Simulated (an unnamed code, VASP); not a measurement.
# P in two plane-wave programs, part 2 of 2

One calculation is typed for both programs; each brings its own data sets. How far apart do they land? The cell is taken from a series of runs on this material, whose earlier steps may have relaxed, scaled, displaced or heated it; both programs get it as it stands.

VASP 6.6.1 and the unnamed code.

So far. Step 5 (VASP: single point, PBE, pair 2): The run ends at a pressure of -1.22 GPa, with forces up to 0.26 eV/Å.

### Step 6. The unnamed code: single point, PBE, pair 2

Level of this step: the unnamed code beside VASP: Kohn-Sham DFT, plane waves, PBE (unnamed code).

The same cell, functional, mesh and smearing now go to the unnamed code, which takes its cutoff from its data sets.

The cell is taken from a series of runs on this material, whose earlier steps may have relaxed, scaled, displaced or heated it; both programs get it as it stands.

The input, input.yaml:

```yaml
crystal:
  lattice:
    - [1.6800209234, -5.3109815948, 0.0]
    - [1.6800209234, 5.3109815948, 0.0]
    - [0.0, 0.0, 4.4369289771]
  atoms:
    - { symbol: P, position: [0.39838, 0.60162, 0.41932] }
    - { symbol: P, position: [0.10162, 0.89838, 0.91932] }
    - { symbol: P, position: [0.60162, 0.39838, 0.58068] }
    - { symbol: P, position: [0.89838, 0.10162, 0.08068] }
kpoints:
  mp_grid: { grid: [10, 10, 7] }
scf:
  occupations: { method: fermi_dirac, width: 0.05 }
hamiltonian:
  xc: pbe
  pseudopotentials: { kind: paw }
output:
  optics:
    e_range: [0, 14]
    de: 0.05
    sigma: 0.1
    drude_damping: 0.05
    nscf_kmesh: { grid: [10, 10, 8] }
    bands: { spectra_wanted_up_to: 14 }
```

Run with:

```sh
$ dft run input.yaml --threads 4 --pin off --max-ram 8192MiB --backend cpu --events-out ev --progress --plain --runs-dir out
```

Numbers of over 12 decimals in the logs are rounded to 6 here.

The log of the run:

```text
[...]
Crystal: 4 atoms, lattice volume = 79.178 Å³
Basis set: ecut = 420 eV, 1555 PW (Γ)
Bands: 14, of which v1, the nominal top of the filled ones, is band 10 counted from 1 (9 counted from 0)
Symmetry: 8 space group operations
[...]
k-points: 124 of 700
[...]
Fermi energy:    7.252460 eV
[...]
--- Band table (eV; the first three rows and the last of 124) ---
  k-point 0: bands = [... 6 lower, 3.2378, 4.4438, 4.6614, 5.8609, 7.9547, 8.3009, 8.9964, 10.0596]
  k-point 1: bands = [... 6 lower, 3.3211, 4.6297, 5.1705, 5.1899, 8.2897, 8.8062, 8.8258, 9.8422]
  k-point 2: bands = [... 6 lower, 3.8012, 4.2560, 4.5039, 6.2408, 8.3434, 8.5745, 9.5251, 10.0144]
  k-point 123: bands = [... 6 lower, 4.2933, 4.6596, 5.2485, 6.0724, 8.3742, 8.5042, 9.4647, 9.7837]
[key lines of the parts left out:]
SCF converged after 9 iterations
Free energy (F): -3022.666409 eV
```

Run time: 3.2 min. Hardware: 4 threads of Intel Xeon at 2.50GHz (Skylake/Cascade Lake), shared host; peak memory 1.7 GiB.

### Step 7. Differences

The two programs side by side:

```csv
quantity,unnamed code,VASP,difference
gap on the k mesh (eV),0.138,0.156,-0.018
```

A gap on the mesh is an upper bound, since the band edges may lie between its points.

### Step 8. VASP: single point, PBE, pair 3

With cell and atoms fixed, the geometry can't cause a difference; cores, projectors, grids and the points listed under the comparison can. The cell compared in this pair holds 80.70 Å³, against 79.18 Å³ for the pair before.

The input, INCAR:

```
SYSTEM = P
PREC = Accurate
ENCUT = 400
EDIFF = 1E-06
NELM = 120
ISMEAR = -1
SIGMA = 0.05
LREAL = .FALSE.
ALGO = Normal
GGA = PE
NBANDS = 16
LORBIT = 11
LWAVE = .FALSE.
LCHARG = .FALSE.
ISIF = 2
LASPH = .TRUE.
GGA_COMPAT = .FALSE.
EFERMI = MIDGAP
KPAR = 2
```

The input, POSCAR:

```
P
1.0
    1.6907219821     -5.3448104151      0.0000000000
    1.6907219821      5.3448104151      0.0000000000
    0.0000000000      0.0000000000      4.4651904332
P
4
Direct
    0.3983800000      0.6016200000      0.4193200000
    0.1016200000      0.8983800000      0.9193200000
    0.6016200000      0.3983800000      0.5806800000
    0.8983800000      0.1016200000      0.0806800000
```

The input, KPOINTS:

```
Automatic mesh
0
Gamma
10 10 7
0 0 0
```

The projector-augmented-wave data sets are P (PBE family, release 64).

Run with:

```sh
$ mpirun -np 2 vasp_std
```

The log of the run:

```text
[... set-up lines as in an earlier step ...]
 entering main loop
       N       E                     dE             d eps       ncg     rms          rms(c)
DAV:   1     0.496713901228E+02    0.49671E+02   -0.71301E+03  3968   0.852E+02
DAV:   2    -0.186642057245E+02   -0.68336E+02   -0.66025E+02  5544   0.146E+02
DAV:   3    -0.215425187640E+02   -0.28783E+01   -0.28598E+01  5392   0.327E+01
DAV:   4    -0.215723341557E+02   -0.29815E-01   -0.29808E-01  5048   0.399E+00
[...]
DAV:  10    -0.214542398306E+02   -0.33878E-04   -0.37417E-05  4944   0.361E-02    0.249E-02
DAV:  11    -0.214542479295E+02   -0.80989E-05   -0.10457E-05  4776   0.239E-02    0.682E-03
DAV:  12    -0.214542483698E+02   -0.44028E-06   -0.36145E-07  2648   0.397E-03
   1 F= -.21454248E+02 E0= -.21453863E+02  d E =-.769790E-03
```

From OUTCAR (step 8):

```text
  Total       -1.8916956     -0.7489181     -1.1468508      0.0000000      0.0000000      0.0000000
  in kB      -37.5566930    -14.8686119    -22.7689516      0.0000000      0.0000000      0.0000000
  external PRESSURE =     -25.0647522 kB  Pullay stress =       0.0000000 kB

 POSITION                                       TOTAL-FORCE (eV/Angst)
 -----------------------------------------------------------------------------------
      1.69072      1.08628      1.87234         0.000000     -0.298121     -0.261751
      1.69072      4.25853      4.10494         0.000000      0.298121     -0.261751
      1.69072     -1.08628      2.59285         0.000000      0.298121      0.261751
      1.69072     -4.25853      0.36025         0.000000     -0.298121      0.261751
 -----------------------------------------------------------------------------------
    total drift:                               -0.000000     -0.000000     -0.000000

  FREE ENERGIE OF THE ION-ELECTRON SYSTEM (eV)
  ---------------------------------------------------
  free  energy   TOTEN  =       -21.4542483698 eV

  energy  without entropy=      -21.4534785799  energy(sigma->0) =      -21.45386347

[... 1 part as in an earlier step ...]

[... 2 further parts left out ...]
[key lines of the parts left out:]
E-fermi :   6.0254
```

The run ends at a pressure of -2.51 GPa, with forces up to 0.40 eV/Å.

### Step 9. The unnamed code: single point, PBE, pair 3

The same cell, functional, mesh and smearing now go to the unnamed code, which takes its cutoff from its data sets.

The cell is taken from a series of runs on this material, whose earlier steps may have relaxed, scaled, displaced or heated it; both programs get it as it stands.

input.yaml, as its differences from that of step 6:

```diff
@@ -2,5 +2,5 @@
   lattice:
-    - [1.6800209234, -5.3109815948, 0.0]
-    - [1.6800209234, 5.3109815948, 0.0]
-    - [0.0, 0.0, 4.4369289771]
+    - [1.6907219821, -5.3448104151, 0.0]
+    - [1.6907219821, 5.3448104151, 0.0]
+    - [0.0, 0.0, 4.4651904332]
   atoms:
```

Run with:

```sh
$ dft run input.yaml --threads 4 --pin off --max-ram 8192MiB --backend cpu --events-out ev --progress --plain --runs-dir out
```

The log of the run:

```text
[...]
Crystal: 4 atoms, lattice volume = 80.700 Å³
Basis set: ecut = 420 eV, 1583 PW (Γ)
Bands: 14, of which v1, the nominal top of the filled ones, is band 10 counted from 1 (9 counted from 0)
Symmetry: 8 space group operations
[...]
k-points: 124 of 700
[...]
Fermi energy:    7.020485 eV
[...]
--- Band table (eV; the first three rows and the last of 124) ---
  k-point 0: bands = [... 6 lower, 3.0681, 4.2726, 4.4634, 5.6577, 7.7440, 8.0862, 8.7478, 9.7804]
  k-point 1: bands = [... 6 lower, 3.1498, 4.4321, 4.9541, 5.0024, 8.0864, 8.5586, 8.5705, 9.5741]
  k-point 2: bands = [... 6 lower, 3.6362, 4.0754, 4.3087, 5.9956, 8.0739, 8.3439, 9.2721, 9.7445]
  k-point 123: bands = [... 6 lower, 4.0885, 4.4718, 5.0123, 5.8398, 8.1475, 8.2302, 9.1873, 9.5129]
[key lines of the parts left out:]
SCF converged after 9 iterations
Free energy (F): -3022.651178 eV
```

Elapsed: 3.5 min, on 4 threads of Intel Xeon at 2.50GHz (Skylake/Cascade Lake), shared host; peak memory 1.7 GiB.

### Step 10. Differences

Compared:

```csv
quantity,unnamed code,VASP,difference
gap on the k mesh (eV),0.127,0.107,+0.020
```

A gap on the mesh is an upper bound, since the band edges may lie between its points.

### Step 11. What came out

```yaml
difference_in_gap_on_the_k_mesh_single_point_pbe_pair_1: -0.024 eV
difference_in_gap_on_the_k_mesh_single_point_pbe_pair_2: -0.018 eV
difference_in_gap_on_the_k_mesh_single_point_pbe_pair_3: 0.020 eV
```

In words: The difference in gap on the k mesh is -0.024 eV (single point, PBE, pair 1), within the 0.08 eV picked in this series as the mark of a large difference. 3 further pairs of this series are not shown here. Such differences can come from data sets, numerical settings and the points named under the comparisons, not from the functional's error against experiment.

[Lines on the potential files, build, host, timing and source positions are cut from VASP's logs without a mark.]

[Logs are printed without paths, hosts, clocks, repeated set-up lines and the standing remarks that a program may print on its own settings, such as how far it seeks lower states.]

[Hosts, paths, dates, database ids (printed as entryN), source tags and the programs' standing remarks are cut or masked in the printed files.]

[VASP runs that did not converge can be left out without a line of their own.]
